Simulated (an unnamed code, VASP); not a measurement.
# Cross-check of SrO between VASP and the unnamed code

One calculation is typed for both programs; each brings its own data sets. How far apart do they land? The cell is taken from a series of runs on this material, whose earlier steps may have relaxed, scaled, displaced or heated it; both programs get it as it stands.

Program: the unnamed code. Level of theory: plane waves, with VASP 6.6.1 beside it; PBE0. Results are calculated unless marked as measured.

**1. The structure**

Symmetry: Fm-3m, No. 225, cubic system. The conventional cell has a = 5.133 Å, b = 5.133 Å, c = 5.133 Å, α = 90.00°, β = 90.00°, γ = 90.00°. Nearest to Sr lie 6 O at 2.57 Å. Nearest to O lie 6 Sr at 2.57 Å. Farther neighbours and most contacts between anions are not listed.

**2. VASP: single point, PBE0**

With cell and atoms fixed, the geometry can't cause a difference; cores, projectors, grids and the points listed under the comparison can.

Lines of VASP's logs that name or quote its potential files are left out.

The run reads the wave functions of an earlier VASP run, which isn't shown here.

File INCAR:

```
SYSTEM = SrO
PREC = Accurate
ENCUT = 520
EDIFF = 1E-06
NELM = 100
ISMEAR = 0
SIGMA = 0.02
LREAL = .FALSE.
ALGO = Normal
LHFCALC = .TRUE.
AEXX = 0.25
GGA = PE
LASPH = .TRUE.
NBANDS = 14
PRECFOCK = Fast
LORBIT = 11
LWAVE = .FALSE.
LCHARG = .FALSE.
KPAR = 8
ISIF = 2
```

File POSCAR:

```
SrO
1.0
    0.0000000000      2.5663000000      2.5663000000
    2.5663000000      0.0000000000      2.5663000000
    2.5663000000      2.5663000000      0.0000000000
Sr O
1 1
Direct
    0.5000000000      0.5000000000      0.5000000000
    0.0000000000      0.0000000000      0.0000000000
```

File KPOINTS:

```
Automatic mesh
0
Gamma
6 6 6
0 0 0
```

Potentials, in the order of the species: Sr_sv and O (PBE family, release 64).

Run with:

```console
$ mpirun -np 8 vasp_std
```

Numbers of over 12 decimals in the logs are rounded to 6 here.

Output:

```text
[banner, memory and clock lines left out]
running    8 mpi-ranks, on    1 nodes
 distrk:  each k-point on    1 cores,    8 groups
 distr:  one band on    1 cores,    1 groups

 POSCAR found type information on POSCAR SrO
 POSCAR found :  2 types and       2 ions
|                                                                             |
|           W    W    AA    RRRRR   N    N  II  N    N   GGGG   !!!           |
|           W    W   A  A   R    R  NN   N  II  NN   N  G    G  !!!           |
|           W    W  A    A  R    R  N N  N  II  N N  N  G       !!!           |
|           W WW W  AAAAAA  RRRRR   N  N N  II  N  N N  G  GGG   !            |
|           WW  WW  A    A  R   R   N   NN  II  N   NN  G    G                |
|           W    W  A    A  R    R  N    N  II  N    N   GGGG   !!!           |
|                                                                             |
|     For optimal performance we recommend to set                             |
|       NCORE = 2 up to number-of-cores-per-socket                            |
|     NCORE specifies how many cores store one orbital (NPAR=cpu/NCORE).      |
|     This setting can greatly improve the performance of VASP for DFT.       |
|     The default, NCORE=1 might be grossly inefficient on modern             |
|     multi-core architectures or massively parallel machines. Do your        |
|     Unfortunately you need to use the default for GW and RPA                |
|     calculations (for HF NCORE is supported but not extensively tested      |
|     yet).                                                                   |
|                                                                             |

 LDA part: xc-table for (Slater+PW92), standard interpolation
 found WAVECAR, reading the header
 POSCAR, INCAR and KPOINTS ok, starting setup
 FFT: planning ... GRIDC
 FFT: planning ... GRID_SOFT
 FFT: planning ... GRID
 reading WAVECAR
 the WAVECAR file was read successfully
 initial charge from wavefunction
 entering main loop
       N       E                     dE             d eps       ncg     rms          rms(c)
DAV:   1    -0.147667560808E+02   -0.14767E+02   -0.22574E-01   454   0.587E+00    0.244E+00
DAV:   2    -0.147657103975E+02    0.10457E-02   -0.23310E-02   574   0.144E+00    0.128E+00
DAV:   3    -0.147647878276E+02    0.92257E-03   -0.43119E-03   508   0.613E-01    0.645E-01
DAV:   4    -0.147643824426E+02    0.40538E-03   -0.59261E-04   550   0.234E-01    0.343E-01
DAV:   5    -0.147642259189E+02    0.15652E-03   -0.36535E-04   508   0.158E-01    0.200E-01
DAV:   6    -0.147641950901E+02    0.30829E-04   -0.36636E-05   648   0.631E-02    0.117E-01
DAV:   7    -0.147641824599E+02    0.12630E-04   -0.96064E-06   574   0.344E-02    0.634E-02
DAV:   8    -0.147641806085E+02    0.18513E-05   -0.37737E-06   554   0.196E-02    0.355E-02
DAV:   9    -0.147641801064E+02    0.50217E-06   -0.12074E-06   298   0.111E-02
   1 F= -.14764180E+02 E0= -.14764180E+02  d E =-.317208E-16
```

From OUTCAR (step 2):

```text
ion  position               nearest neighbor table
   1  0.500  0.500  0.500-   2 2.57   2 2.57   2 2.57   2 2.57   2 2.57   2 2.57
   2  0.000  0.000  0.000-   1 2.57   1 2.57   1 2.57   1 2.57   1 2.57   1 2.57

  LATTYP: Found a face centered cubic cell.
 ALAT       =     5.1326000000

 Subroutine GETGRP returns: Found 48 space group operations
 (whereof 48 operations were pure point group operations)

The static configuration has the point symmetry O_h .

 Found     16 irreducible k-points:

   k-points           NKPTS =     16   k-points in BZ     NKDIM =    216   number of bands    NBANDS=     14

   dimension x,y,z NGX =    28 NGY =   28 NGZ =   28
   dimension x,y,z NGXF=    56 NGYF=   56 NGZF=   56

   ENCUT  =  520.0 eV  38.22 Ry    6.18 a.u.   6.75  6.75  6.75*2*pi/ulx,y,z

   NELECT =      16.0000    total number of electrons

 k-points in reciprocal lattice and weights: Automatic mesh
   0.00000000  0.00000000  0.00000000       0.005
   0.16666667  0.00000000  0.00000000       0.037
   0.33333333  0.00000000  0.00000000       0.037
   0.50000000  0.00000000  0.00000000       0.019
   0.16666667  0.16666667  0.00000000       0.028
   0.33333333  0.16666667  0.00000000       0.111
   0.50000000  0.16666667  0.00000000       0.111
  -0.33333333  0.16666667  0.00000000       0.111
  -0.16666667  0.16666667  0.00000000       0.056
[...]
-0.33333333  0.33333333  0.16666667       0.111
  -0.33333333  0.50000000  0.16666667       0.056

  exchange ACFDT corr.  =         0.00000000  see jH, gK, PRB 81, 115126

 average (electrostatic) potential at core
       1 -31.7217       2 -63.9563

 E-fermi :   0.3340

 k-point     1 :       0.0000    0.0000    0.0000
  band No.  band energies     occupation
    ...
      4     -14.4387      2.00000
      5     -14.4387      2.00000
      6       0.2259      2.00000
      7       0.2259      2.00000
      8       0.2259      2.00000
      9       6.4569      0.00000
     10       8.8817      0.00000
     11       8.8817      0.00000
     12       8.8817      0.00000
     13      11.1526      0.00000
    ...

 k-point     2 :       0.1667    0.0000    0.0000
  band No.  band energies     occupation
    ...
      4     -14.4589      2.00000
      5     -14.0887      2.00000
      6      -0.5130      2.00000
      7      -0.1240      2.00000
      8      -0.1240      2.00000
      9       7.6483      0.00000
     10       8.6423      0.00000
     11       9.4531      0.00000
     12       9.4531      0.00000
     13      11.9109      0.00000
    ...

 k-point     3 :       0.3333    0.0000    0.0000
  band No.  band energies     occupation
    ...
      4     -14.4987      2.00000
      5     -13.6183      2.00000
      6      -1.6260      2.00000
      7      -0.7337      2.00000
      8      -0.7337      2.00000
      9       8.8443      0.00000
     10       9.8752      0.00000
     11      10.8544      0.00000
     12      10.8544      0.00000
     13      13.6251      0.00000
    ...

  Total        0.3459591      0.3459591      0.3459591     -0.0000000      0.0000000      0.0000000
  in kB       16.3977070     16.3977070     16.3977070     -0.0000000      0.0000000      0.0000000
  external PRESSURE =      16.3977070 kB  Pullay stress =       0.0000000 kB

  energy-cutoff  :      520.00
  volume of cell :       33.80
      direct lattice vectors                 reciprocal lattice vectors
     0.000000000  2.566300000  2.566300000    -0.194833028  0.194833028  0.194833028
     2.566300000  0.000000000  2.566300000     0.194833028 -0.194833028  0.194833028
     2.566300000  2.566300000  0.000000000     0.194833028  0.194833028 -0.194833028

 POSITION                                       TOTAL-FORCE (eV/Angst)
 -----------------------------------------------------------------------------------
      2.56630      2.56630      2.56630        -0.000000      0.000000     -0.000000
      0.00000      0.00000      0.00000         0.000000     -0.000000      0.000000
 -----------------------------------------------------------------------------------
    total drift:                               -0.000000     -0.000000     -0.000000

  FREE ENERGIE OF THE ION-ELECTRON SYSTEM (eV)
  ---------------------------------------------------
  free  energy   TOTEN  =       -14.7641801064 eV

  energy  without entropy=      -14.7641801064  energy(sigma->0) =      -14.76418011

 total charge
# of ion       s       p       d       tot
------------------------------------------
    1        2.014   5.869   0.230   8.113
    2        1.555   3.458   0.000   5.013
--------------------------------------------------
tot          3.569   9.327   0.230  13.126

[... 3 further parts left out ...]
```

The run ends at a pressure of 1.64 GPa.

**3. The unnamed code: single point, PBE0**

The unnamed code runs on its default PAW (the set named soft_2) files.

The same cell, functional, mesh and smearing now go to the unnamed code, which takes its cutoff from its data sets.

File input.yaml:

```yaml
crystal:
  lattice:
    - [0.0, 2.5663, 2.5663]
    - [2.5663, 0.0, 2.5663]
    - [2.5663, 2.5663, 0.0]
  atoms:
    - { symbol: Sr, position: [0.5, 0.5, 0.5] }
    - { symbol: O, position: [0.0, 0.0, 0.0] }
kpoints:
  mp_grid: { grid: [6, 6, 6] }
  band_path:
    path:
      - [0.0, 0.0, 0.0]
      - [0.5, 0.0, 0.5]
      - [0.625, 0.25, 0.625]
      - [0.375, 0.375, 0.75]
      - [0.5, 0.5, 0.5]
      - [0.5, 0.25, 0.75]
    npoints: 1
hamiltonian:
  xc: pbe0
scf:
  occupations: { method: gaussian, width: 0.02 }
  n_extra_bands: 5
output:
  eigenvalues: true
  populations: true
```

Run with:

```console
$ dft run input.yaml --threads 8 --pin off --max-ram 16384MiB --backend cpu --events-out ev --progress --plain --runs-dir out
```

Output:

```text
scf.n_extra_bands = 5 over 8 filled bands (N_el = 16.0): the run solves 13 bands
Engine: dft, aarch64-unknown-linux-gnu
Pseudopotentials: kind: paw
Pseudopotential: Sr, paw, valence charge 10, recommended cutoff 420 eV (normal), Sr.paw
Pseudopotential: O, paw, valence charge 6, recommended cutoff 420 eV (normal), O.paw
Functional definition: PBE0
  parameter a = 0.25
  parameter kappa = 0.804
  parameter beta = 0.066725
  exchange = (1 - a)*pbe_x(kappa = kappa, mu = beta*pi^2/3) + a*exact_x
  correlation = pbe_c(beta = beta)
Crystal: 2 atoms, lattice volume = 33.803 Å³
Basis set: ecut = 420 eV, 645 PW (Γ)
Bands: 13, of which v1, the nominal top of the filled ones, is band 8 counted from 1 (7 counted from 0)
Symmetry: 48 space group operations
Space group: Fm-3m (ITA 225), of the structure as read, at distance tolerance 3.2e-5 Å
k-points: 16 of 216
Non-local potential: Sr, projectors of the file, l = 0: 3, l = 1: 2, l = 2: 2
Non-local potential: O, projectors of the file, l = 0: 2, l = 1: 2, l = 2: 1
PAW form: soft (Blöchl's): semilocal exchange-correlation on the pseudo side does not see the compensation charge
PAW frozen core: Sr, regenerated for the run's functional, and the local potential with it (the file was generated under x = pbe(κ = 0.804, μ = 0.219515), c = pbe(β = 0.066725))
PAW frozen core: O, regenerated for the run's functional, and the local potential with it (the file was generated under x = pbe(κ = 0.804, μ = 0.219515), c = pbe(β = 0.066725))
PAW one-centre angular grid: Sr, 110 points (default); XC on 64 Gauss nodes
PAW one-centre angular grid: O, 110 points (default); XC on 64 Gauss nodes
Initial density: superposition of atomic densities (neutral atoms: chi_scale 0, normalization atom), corrected by the library's trained network
Initial wavefunctions: pseudopotential atomic-orbital guess
Functional: x = pbe(κ = 0.804, μ = 0.219515), c = pbe(β = 0.066725), warm-up for x = 0.75 pbe(κ = 0.804, μ = 0.219515) + 0.25 exact, c = pbe(β = 0.066725)
SCF iter   1: F=—  HF=-4114.615641 eV  |F-HF|=—  |Δ(HF+E_count)|=         —  Δρ=1.16e-3  dr2=2.82e-4  ethr=1.77e-3  ⟨swp⟩=2.0  Hψ=1524  notcnv=0
preconditioner: auto → none  [insulator: Δε(μ)=3.302 eV  Ē_g=16.855 eV  σ=0.020 eV  W_gap=1.00  n_scr=8 (ndim 8)  ℏωp=23.9 eV  f_vac=0.000  D(μ)=0.00/eV (n_scr^D=0)]
SCF iter   2: F=-4114.615772 eV  HF=-4114.615729 eV  |F-HF|=4.31e-5  |Δ(HF+E_count)|=   8.72e-5  Δρ=4.21e-4  dr2=2.98e-5  ethr=1.76e-6  ⟨swp⟩=4.1  Hψ=550  notcnv=0  defer=2
SCF 1 stopped early in 2 iterations: F = -4114.615772 eV  dr2 = 2.98e-5
  greatest PAW one-centre occupation: 0.987 electrons in one spin orbital (limit 2), on the Sr atom at site 0 (counted from 0), in its partial waves of l = 0
Initial density: handed on by an earlier stage of this run
Initial wavefunctions: those handed on with the density
Functional: x = 0.75 pbe(κ = 0.804, μ = 0.219515) + 0.25 exact, c = pbe(β = 0.066725)
Frozen-core exchange: fock
SCF iter   1: F=—  HF=-4116.883310 eV  |F-HF|=—  |Δ(HF+E_count)|=         —  Δρ=7.41e-3  dr2=3.12e-2  ethr=1.86e-6  ⟨swp⟩=6.0  Hψ=985  notcnv=0
preconditioner: auto → none  [insulator: Δε(μ)=5.678 eV  Ē_g=19.972 eV  σ=0.020 eV  W_gap=1.00  n_scr=8 (ndim 8)  ℏωp=23.9 eV  f_vac=0.000  D(μ)=0.00/eV (n_scr^D=0)]
SCF iter   2: F=—  HF=-4116.876577 eV  |F-HF|=—  |Δ(HF+E_count)|=   6.73e-3  Δρ=7.38e-3  dr2=1.25e-2  ethr=1.86e-6  ⟨swp⟩=5.1  Hψ=791  notcnv=0
SCF iter   3: F=—  HF=-4116.873903 eV  |F-HF|=—  |Δ(HF+E_count)|=   2.67e-3  Δρ=1.87e-3  dr2=1.97e-3  ethr=1.86e-6  ⟨swp⟩=4.6  Hψ=598  notcnv=0
SCF iter   4: F=—  HF=-4116.880381 eV  |F-HF|=—  |Δ(HF+E_count)|=   6.48e-3  Δρ=1.18e-3  dr2=7.98e-4  ethr=1.86e-6  ⟨swp⟩=4.2  Hψ=554  notcnv=0
iter 5 solved again at ethr=7.17e-8 eV; its pass at ethr=1.86e-6 eV (dr2=1.15e-5 eV) is discarded
SCF iter   5: F=—  HF=-4116.880172 eV  |F-HF|=—  |Δ(HF+E_count)|=   2.08e-4  Δρ=1.62e-4  dr2=2.41e-5  ethr=7.17e-8  ⟨swp⟩=2.9  Hψ=745  notcnv=0
SCF iter   6: F=-4116.880260 eV  HF=-4116.880261 eV  |F-HF|=1.28e-6  |Δ(HF+E_count)|=   8.85e-5  Δρ=9.22e-5  dr2=4.14e-6  ethr=7.10e-8  ⟨swp⟩=3.9  Hψ=470  notcnv=0
SCF 2 stopped early in 6 iterations: F = -4116.880260 eV  dr2 = 4.14e-6
hybrid outer 1: dexx = +7.616e-3 eV, tail = 1.59e-5 eV
Frozen-core exchange: fock
SCF iter   1: F=—  HF=-4116.880322 eV  |F-HF|=—  |Δ(HF+E_count)|=         —  Δρ=5.29e-5  dr2=3.75e-7  ethr=4.97e-7  ⟨swp⟩=4.1  Hψ=514  notcnv=0
preconditioner: auto → none  [insulator: Δε(μ)=5.525 eV  Ē_g=19.923 eV  σ=0.020 eV  W_gap=1.00  n_scr=8 (ndim 8)  ℏωp=23.9 eV  f_vac=0.000  D(μ)=0.00/eV (n_scr^D=0)]
iter 2 solved again at ethr=1.82e-10 eV; its pass at ethr=2.14e-9 eV (dr2=2.91e-8 eV) is discarded
SCF iter   2: F=-4116.880322 eV  HF=-4116.880322 eV  |F-HF|=5.73e-9  |Δ(HF+E_count)|=   1.73e-7  Δρ=1.78e-5  dr2=5.21e-8  ethr=1.82e-10  ⟨swp⟩=2.0  Hψ=868  notcnv=0
SCF 3 converged in 2 iterations: F = -4116.880322 eV  dr2 = 5.21e-8
hybrid outer 2: dexx = +2.251e-7 eV, tail = 1.17e-7 eV, Δε = 3.32e-3 eV (about 3.82e-4 eV left of the loop's levels)
NSCF: frozen V_eff on 6 k-points
hybrid SCF converged: 2 outer / 8 inner (+2 warm-up), last move |dexx| = 2.25e-7 eV, tail = 1.17e-7 eV
Stability not checked: this state was not tested for a lower state beside it, because the functional holds exact exchange (a hybrid, or Hartree-Fock), whose exchange loop this test does not read (fock_operator; see scf.lower_state_search)
Free energy (F): -4116.880322 eV
Frozen-core exchange: fock
Harris-Foulkes:  -4116.880322 eV  (|F-HF|=5.73e-9)
Internal energy: -4116.880322 eV  (E = F + TS)
E sigma→0 (E₀):  -4116.880322 eV
Fermi energy:    9.298907 eV
--- Per-component energies (eV) ---
  E_band       = -91.208261
  E_kinetic    = 424.260958
  E_local      = -860.918662  (includes V_loc(G=0)·N_el)
  E_nonlocal   = 248.641791
  E_hartree    = 233.894355
  E_xc         = -192.299165
  E_vxc        = -200.306948  (∫ρ·V_xc dr)
  E_exx        = -49.627493  (= α·E_x^exact, valence–valence)
  E_paw        = -2862.334626  (= ΣΔE_a)
  E_vpaw       = -71.420348  (= ΣTr[D̂ρ^β])
  E_aug_tail   = 0.002398  (compensation charges beyond the density's cutoff)
  E_ewald      = -1058.117221
  E_core_change = -0.382657  (= ΣΔE_core)
  E_smearing   = -0.000000  (= −TS)
  E_closure    = -0.000000  (closes the sum)
  Σ components = -4116.880322   (vs F -4116.880322, Δ=0.00e0)
--- Band table (eV; the first three rows and the last of 16) ---
  k-point 0: bands = [... 4 lower, -8.0127, 6.5364, 6.5364, 6.5364, 12.7819, 15.2403, 15.2403, 15.2403, ... 1 higher]
  k-point 1: bands = [... 4 lower, -7.6777, 5.8046, 6.1939, 6.1939, 13.9753, 14.9816, 15.8065, 15.8065, ... 1 higher]
  k-point 2: bands = [... 4 lower, -7.2211, 4.7046, 5.5960, 5.5960, 15.1779, 16.1918, 17.2046, 17.2046, ... 1 higher]
  k-point 15: bands = [... 4 lower, -7.7733, 5.5902, 6.0609, 6.2040, 13.5082, 16.6369, 17.6620, 20.4097, ... 1 higher]
--- Löwdin populations: 2 sites ---
  site symbol       q [e]
     0     Sr      8.3311
     1      O      7.3905
  spilling = 0.017395 (of n_electrons = 16.000000)
```

It took 4.7 s on 8 threads of Arm Neoverse V2, shared host; peak memory 0.87 GiB.

In the SCF lines HF is the Harris–Foulkes energy and dr2 the Hartree energy of the density residual, in eV; the loop may stop once dr2 is under the threshold and the program's other checks hold. Hψ counts applications of the Hamiltonian.

**4. Comparison**

Known differences besides the potentials themselves: exact exchange at q = 0 is treated differently, which shows on coarse meshes; VASP keeps PBE cores, the unnamed code makes them for the functional; the cutoff is 420 eV in the unnamed code and 520 eV in VASP; VASP takes a coarser grid for exact exchange (PRECFOCK = Fast). Total energies have different zeros and are not compared.

The two programs side by side:

```csv
quantity,unnamed code,VASP,difference
gap on the k mesh (eV),5.525,5.482,+0.043
```

A gap on the mesh is an upper bound, since the band edges may lie between its points.

**5. Outcome**

| Quantity | Value |
| --- | --- |
| difference in gap on the k mesh (single point, PBE0) | 0.043 eV |

The difference in gap on the k mesh is 0.043 eV (single point, PBE0), within the 0.08 eV picked in this series as the mark of a large difference. How closely two codes agree says nothing of how well the functional describes the real material.

[Lines on the potential files, build, host, timing and source positions are cut from VASP's logs without a mark.]

[Logs are printed without paths, hosts, clocks, repeated set-up lines and the standing remarks that a program may print on its own settings, such as how far it seeks lower states.]

[Hosts, paths, dates, database ids (printed as entryN), source tags and the programs' standing remarks are cut or masked in the printed files.]

[VASP runs that did not converge can be left out without a line of their own.]
